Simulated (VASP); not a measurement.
**Be4AlFe: single point with LDA**

The system is Be4AlFe.

```xyz
6
Lattice="0.0000 2.9853 2.9853 2.9853 0.0000 2.9853 2.9853 2.9853 0.0000" Properties=species:S:1:pos:R:3 pbc="T T T"
Be    3.7202    3.7202    5.2356
Be    3.7202    5.2356    3.7202
Be    5.2356    3.7202    3.7202
Be    5.2356    5.2356    5.2356
Al    2.9853    2.9853    2.9853
Fe    1.4926    1.4926    1.4926
```

- Program: VASP 6.6.1
- Task: single point
- Functional: LDA
- Potentials or basis: VASP PAW LDA potentials, release 64 (Be, Al, Fe)
- Cutoff: 520 eV
- k mesh: 7 × 7 × 7
- Occupations: gaussian, width 0.1 eV
- Spin: collinear spin, ferromagnetic start
- Starting moments: [0.0, 0.0, 0.0, 0.0, 0.0, 2.4] μB
- Dipole correction: no
- Further INCAR settings: ALGO = Normal; EDIFF = 1e-06; NBANDS = 22

```yaml
Pressure: -6.4 GPa
Largest_force: 0.048 eV/Å
Net_moment: 0.00 μB per cell
Valence_electrons_inside_the_program's_atomic_spheres: Be 1.25; Al 0.82; Fe 7.42
```

Forces on the atoms (eV/Å):
```
Be  -0.028 -0.028  0.028
Be  -0.028  0.028 -0.028
Be   0.028 -0.028 -0.028
Be   0.028  0.028  0.028
Al   0.000  0.000  0.000
Fe   0.000  0.000  0.000
```

Levels at points of the mesh, in eV from the Fermi level:
Spin up:
```csv
k point,band 5,band 6,band 7,band 8,band 9,band 10,band 11,band 12,band 13,band 14
"(0.00, 0.00, 0.00)",-3.01,-1.71,-1.71,0.32,0.32,0.32,3.19,3.70,3.70,3.70
```
Spin down:
| k point | band 6 | band 7 | band 8 | band 9 | band 10 | band 11 | band 12 | band 13 |
| --- | --- | --- | --- | --- | --- | --- | --- | --- |
| (0.00, 0.00, 0.00) | -1.71 | -1.71 | 0.32 | 0.32 | 0.32 | 3.19 | 3.70 | 3.70 |

Run time: 71 s on 1 thread of Intel Xeon 8259CL, on a shared host, peak memory 0.19 GiB.

Caveat: the cell stands under tension.
